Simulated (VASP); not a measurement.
# Cu2Te (P6/mmm) in VASP: single point with PBEsol

Aim: the single point of Cu2Te with PBEsol.

Everything below comes from runs of VASP 6.6.1. Logs are shortened: lines on timing, memory, paths and dates and some standing lists are left out, and cuts for length are marked.

**1. The cell of the first run**

The structure is hexagonal, space group P6/mmm (No. 191). Conventional cell: a = 4.304 Å, b = 4.304 Å, c = 8.523 Å, α = 90.00°, β = 90.00°, γ = 120.00°. Cu (site symmetry 3m) has 4 Cu at 2.48 to 2.59 Å and 3 Te at 2.67 Å within 3.3 Å. Te (site symmetry 6mm) has 6 Cu at 2.67 Å within 3.5 Å.

**2. Single point, PBEsol**

Input file INCAR:

```
SYSTEM = Cu2Te
PREC = Accurate
ENCUT = 520
EDIFF = 1E-6
ISMEAR = -1
SIGMA = 0.15
LREAL = .FALSE.
LASPH = .TRUE.
NELM = 100
ALGO = Normal
ISIF = 2
LWAVE = .FALSE.
LCHARG = .FALSE.
GGA = PS
NBANDS = 37
```

Input file KPOINTS:

```
regular mesh
0
G
  7 7 3
  0 0 0
```

Input file POSCAR:

```
Cu2Te
1.0
    4.3040142300      0.0000000000      0.0000000000
   -2.1520071200      3.7273856600      0.0000000000
    0.0000000000      0.0000000000      8.5234770000
Cu Te
4 2
Direct
    0.6666666667      0.3333333333      0.1519540000
    0.3333333333      0.6666666667      0.1519540000
    0.3333333333      0.6666666667      0.8480460000
    0.6666666667      0.3333333333      0.8480460000
    0.0000000000      0.0000000000      0.2661880000
    0.0000000000      0.0000000000      0.7338120000
```

Potentials or basis: VASP PAW PBE potentials, release 64 (Cu, Te).

Run with:

```bash
cat potpaw_PBE.64/Cu/POTCAR potpaw_PBE.64/Te/POTCAR > POTCAR
mpirun -np 1 vasp_std > vasp.out
```

OUTCAR:

```text
SYSTEM = Cu2Te
   PREC = Accurate
   ENCUT = 520
   EDIFF = 1E-6
   ISMEAR = -1
   LREAL = .FALSE.
   LASPH = .TRUE.
   NELM = 100
   ISIF = 2
   GGA = PS

 ion  position               nearest neighbor table
   1  0.667  0.333  0.152-   2 2.48   2 2.48   2 2.48   4 2.59   5 2.67   5 2.67   5 2.67
   2  0.333  0.667  0.152-   1 2.48   1 2.48   1 2.48   3 2.59   5 2.67   5 2.67   5 2.67
   3  0.333  0.667  0.848-   4 2.48   4 2.48   4 2.48   2 2.59   6 2.67   6 2.67   6 2.67
   4  0.667  0.333  0.848-   3 2.48   3 2.48   3 2.48   1 2.59   6 2.67   6 2.67   6 2.67
   5  0.000  0.000  0.266-   1 2.67   2 2.67   1 2.67   2 2.67   1 2.67   2 2.67
   6  0.000  0.000  0.734-   4 2.67   3 2.67   4 2.67   3 2.67   3 2.67   4 2.67

  LATTYP: Found a hexagonal cell.
 ALAT       =     4.3040142300
 C/A-ratio  =     1.9803552090

  Lattice vectors:

 A1 = (   4.3040142300,   0.0000000000,   0.0000000000)
 A2 = (  -2.1520071200,   3.7273856600,   0.0000000000)
 A3 = (   0.0000000000,   0.0000000000,   8.5234770000)

Analysis of symmetry for initial positions (statically):
=====================================================================
 Subroutine PRICEL returns:
 Original cell was already a primitive cell.

 Routine SETGRP: Setting up the symmetry group for a
 hexagonal supercell.

 Subroutine GETGRP returns: Found 24 space group operations
 (whereof 24 operations were pure point group operations)
 out of a pool of 24 trial point group operations.

The static configuration has the point symmetry D_6h.

Analysis of symmetry for dynamics (positions and initial velocities):
=====================================================================
 Subroutine PRICEL returns:
 Original cell was already a primitive cell.

 Routine SETGRP: Setting up the symmetry group for a
 hexagonal supercell.

 Subroutine GETGRP returns: Found 24 space group operations
 (whereof 24 operations were pure point group operations)
 out of a pool of 24 trial point group operations.

The dynamic configuration has the point symmetry D_6h.

 Subroutine INISYM returns: Found 24 space group operations
 (whereof 24 operations are pure point group operations),
 and found     1 'primitive' translations

----------------------------------------------------------------------------------------

                                     Primitive cell

  volume of cell :     136.7398

  direct lattice vectors                    reciprocal lattice vectors
     4.304014230  0.000000000  0.000000000     0.232341239  0.134142277  0.000000000
    -2.152007120  3.727385660  0.000000000     0.000000000  0.268284554  0.000000000
     0.000000000  0.000000000  8.523477000     0.000000000  0.000000000  0.117323013

  length of vectors
     4.304014230  4.304014231  8.523477000     0.268284554  0.268284554  0.117323013

  position of ions in fractional coordinates (direct lattice)
     0.666666667  0.333333333  0.151954000
     0.333333333  0.666666667  0.151954000
     0.333333333  0.666666667  0.848046000
     0.666666667  0.333333333  0.848046000
     0.000000000  0.000000000  0.266188000
     0.000000000  0.000000000  0.733812000

  ion indices of the primitive-cell ions
   primitive index   ion index
                 1           1
                 2           2
                 3           3
                 4           4
                 5           5
                 6           6

----------------------------------------------------------------------------------------

 KPOINTS: regular mesh

Automatic generation of k-mesh.
 Grid dimensions read from file:
 generate k-points for:    7    7    3

 Generating k-lattice:

  Cartesian coordinates                     Fractional coordinates (reciprocal lattice)
     0.033191606  0.019163182  0.000000000     0.142857143  0.000000000  0.000000000
     0.000000000  0.038326365  0.000000000     0.000000000  0.142857143  0.000000000
     0.000000000  0.000000000  0.039107671     0.000000000  0.000000000  0.333333333

  Length of vectors
     0.038326365  0.038326365  0.039107671

  Shift w.r.t. Gamma in fractional coordinates (k-lattice)
     0.000000000  0.000000000  0.000000000

 Subroutine IBZKPT returns following result:
 ===========================================

 Found     16 irreducible k-points:

 Following reciprocal coordinates:
            Coordinates               Weight
  0.000000  0.000000  0.000000      1.000000
  0.142857  0.000000  0.000000      6.000000
  0.285714  0.000000  0.000000      6.000000
  0.428571  0.000000  0.000000      6.000000
  0.142857  0.142857  0.000000      6.000000
  0.285714  0.142857  0.000000     12.000000
[... 8 lines left out ...]
  0.428571  0.142857  0.333333     12.000000
  0.285714  0.285714  0.333333     12.000000
   k-points           NKPTS =     16   k-points in BZ     NKDIM =     16   number of bands    NBANDS=     37
   number of dos      NEDOS =    301   number of ions     NIONS =      6
   total plane-waves  NPLWV =  65536
   dimension x,y,z NGX =    32 NGY =   32 NGZ =   64
   dimension x,y,z NGXF=    64 NGYF=   64 NGZF=  128
   ions per type =               4   2
   NGX,Y,Z   is equivalent  to a cutoff of  12.36, 12.36, 12.48 a.u.
   NGXF,Y,Z  is equivalent  to a cutoff of  24.72, 24.72, 24.97 a.u.
 SYSTEM =  Cu2Te
   PREC   = accura    normal or accurate (medium, high low for compatibility)
   ISTART =      0    job   : 0-new  1-cont  2-samecut
   ICHARG =      2    charge: 1-file 2-atom 10-const
   ISPIN  =      1    spin polarized calculation?
   LNONCOLLINEAR =      F non collinear calculations
   LSORBIT =      F    spin-orbit coupling
   LASPH  =      T    aspherical Exc in radial PAW
   ENCUT  =  520.0 eV  38.22 Ry    6.18 a.u.   8.00  8.00 15.85*2*pi/ulx,y,z
   NELM   =    100;   NELMIN=  2; NELMDL= -5     # of ELM steps
   EDIFF  = 0.1E-05   stopping-criterion for ELM
   LREAL  =      F    real-space projection
   EDIFFG = 0.1E-04   stopping-criterion for IOM
   NSW    =      0    number of steps for IOM
   IBRION =     -1    ionic relax: 0-MD 1-quasi-New 2-CG
   NFREE  =      0    steps in history (QN), initial steepest desc. (CG)
   ISIF   =      2    stress and relaxation
   ISYM   =      2    0-nonsym 1-usesym 2-fastsym
   POTIM  = 0.5000    time-step for ionic-motion
   TEBEG  =    0.0;   TEEND  =   0.0 temperature during run
   PSTRESS=    0.0 pullay stress
   NELECT =      56.0000    total number of electrons
   NUPDOWN=      -1.0000    fix difference up-down
   EMIN   =  10.00;   EMAX   =-10.00  energy-range for DOS
   EFERMI =   0.00;   METHOD = LEGACY
   ISMEAR =    -1;   SIGMA  =   0.15  broadening in eV -4-tet -1-fermi 0-gaus
   EFERMI_NEDOS =   21; number of points for ismear=-14 and -15
   IALGO  =     38    algorithm
   IMIX   =      4    mixing-type and parameters
     AMIX     =   0.40;   BMIX     =  1.00
     AMIX_MAG =   1.60;   BMIX_MAG =  1.00
  volume/ion in A,a.u.               =      22.79       153.79
  Fermi-wavevector in a.u.,A,eV,Ry     =   1.215736  2.297408 20.109597  1.478014
  Thomas-Fermi vector in A             =   2.351113
   LORBIT       =      0    0 simple, 1 ext, 2 COOP (PROOUT), +10 PAW based schemes
   GGA     = PS    functional components
   LHFCALC =     F    Hartree Fock is set to
   AEXX    =    0.0000 exact exchange contribution
   IVDW    =     0    specifies the selected vdW correction
   LEPSILON=     F    determine dielectric tensor
   LRPA    =     F    only Hartree local field effects (RPA)
 non-spin polarized calculation
  energy-cutoff  :      520.00
  volume of cell :      136.74
 maximum number of plane-waves:      3700
   NGX = 17   NGY = 17   NGZ = 31

 number of electron      55.9999942 magnetization

 Free energy of the ion-electron system (eV)
  ---------------------------------------------------
  ext. energy  EPLUGINS =         0.00000000
  ---------------------------------------------------
  free energy    TOTEN  =       -23.48702238 eV

  energy without entropy =      -23.33572418  energy(sigma->0) =      -23.41137328

 E-fermi :   4.8456     XC(G=0):  -9.6148

 val. band max:        4.7334256638   @ k =   0.0000   0.0000   0.0000
 cond. band min:       4.8557359825   @ k =   0.1429   0.0000   0.3333
 fundamental gap:      0.1223103187
 Fermi energy:         4.8455896740

 k-point     1 :       0.0000    0.0000    0.0000
  band No.  band energies     occupation
      1      -7.6623      2.00000
      2      -7.3449      2.00000
      3      -0.6323      2.00000
      4       0.4244      2.00000
      5       0.4244      2.00000
      6       0.5629      2.00000
[... 29 lines left out ...]
     36      10.0659      0.00000
     37      10.6068      0.00000

 k-point     2 :       0.1429    0.0000    0.0000
  band No.  band energies     occupation
      1      -7.5308      2.00000
      2      -7.2241      2.00000
      3      -0.7133      2.00000
      4       0.1446      2.00000
      5       0.2706      2.00000
      6       0.4536      2.00000
[... 29 lines left out ...]
     36       9.8797      0.00000
     37      11.3050      0.00000

 k-point     3 :       0.2857    0.0000    0.0000
  band No.  band energies     occupation
      1      -7.1984      2.00000
      2      -6.9225      2.00000
      3      -1.1872      2.00000
      4      -0.5464      2.00000
      5       0.3663      2.00000
      6       0.4985      2.00000
[... 29 lines left out ...]
     36      10.6889      0.00000
     37      11.1795      0.00000
[... 441 lines left out ...]
 k-point    15 :       0.4286    0.1429    0.3333
  band No.  band energies     occupation
      1      -6.7375      2.00000
      2      -6.6214      2.00000
      3      -1.5716      2.00000
      4      -1.0829      2.00000
      5       0.1958      2.00000
      6       0.3477      2.00000
[... 29 lines left out ...]
     36      12.1419      0.00000
     37      12.3366      0.00000

 k-point    16 :       0.2857    0.2857    0.3333
  band No.  band energies     occupation
      1      -6.7053      2.00000
      2      -6.5903      2.00000
      3      -1.2259      2.00000
      4      -0.7768      2.00000
      5      -0.3544      2.00000
      6      -0.0844      2.00000
[... 29 lines left out ...]
     36      10.3929      0.00000
     37      11.3114      0.00000

------------------------ aborting loop because EDIFF is reached ----------------------------------------

  FORCE on cell =-STRESS in cart. coord.  units (eV):
  Direction    XX          YY          ZZ          XY          YZ          ZX
  --------------------------------------------------------------------------------------
  -------------------------------------------------------------------------------------
  Total       -3.2211349     -3.2211349     -1.0881168      0.0000000     -0.0000000     -0.0000000
  in kB      -37.7419795    -37.7419795    -12.7494449      0.0000001     -0.0000000     -0.0000000
  external PRESSURE =     -29.4111346 kB  Pullay stress =       0.0000000 kB

 VOLUME and BASIS-vectors are now :
 -----------------------------------------------------------------------------
  energy-cutoff  :      520.00
  volume of cell :      136.74
      direct lattice vectors                 reciprocal lattice vectors
     4.304014230  0.000000000  0.000000000     0.232341239  0.134142277  0.000000000
    -2.152007120  3.727385660  0.000000000     0.000000000  0.268284554  0.000000000
     0.000000000  0.000000000  8.523477000     0.000000000  0.000000000  0.117323013

 POSITION                                       TOTAL-FORCE (eV/Angst)
 -----------------------------------------------------------------------------------
      2.15201      1.24246      1.29518         0.000000     -0.000000     -0.077543
     -0.00000      2.48492      1.29518        -0.000000      0.000000     -0.077543
     -0.00000      2.48492      7.22830        -0.000000      0.000000      0.077543
      2.15201      1.24246      7.22830         0.000000     -0.000000      0.077543
      0.00000      0.00000      2.26885         0.000000      0.000000     -0.179338
      0.00000      0.00000      6.25463         0.000000      0.000000      0.179338
 -----------------------------------------------------------------------------------
    total drift:                               -0.000000      0.000000     -0.000000

  FREE ENERGIE OF THE ION-ELECTRON SYSTEM (eV)
  ---------------------------------------------------
  free  energy   TOTEN  =       -23.4870223758 eV

  energy  without entropy=      -23.3357241836  energy(sigma->0) =      -23.41137328
```

Wall time 76 s (1 thread of Intel Xeon Platinum 8488C (Sapphire Rapids), shared host); peak memory 0.27 GiB.

What came out:

```yaml
Free_energy: -23.4870 eV
Pressure: -2.9 GPa
Largest_force: 0.179 eV/Å
Band_gap_on_the_k_mesh: zero (band 28 reaches 5.34 eV, above the bottom of band 29 at 4.62 eV)
```

Forces on the atoms (eV/Å):
```
Cu   0.000  0.000 -0.078
Cu   0.000  0.000 -0.078
Cu   0.000  0.000  0.078
Cu   0.000  0.000  0.078
Te   0.000  0.000 -0.179
Te   0.000  0.000  0.179
```

Levels at points of the mesh, in eV from the Fermi level:
```tsv
k point	band 24	band 25	band 26	band 27	band 28	band 29	band 30	band 31	band 32	band 33
(0.00, 0.00, 0.00)	-0.79	-0.11	0.28	0.28	0.49	0.49	1.46	1.97	2.77	2.77
```

Caveat: the PAW data sets were made with another functional, which shifts forces and pressure a little; spin-orbit coupling is left out, which moves the levels of the heavy elements; this functional lacks dispersion, which binds the layers, so the pressure and a relaxed spacing across them are unreliable.
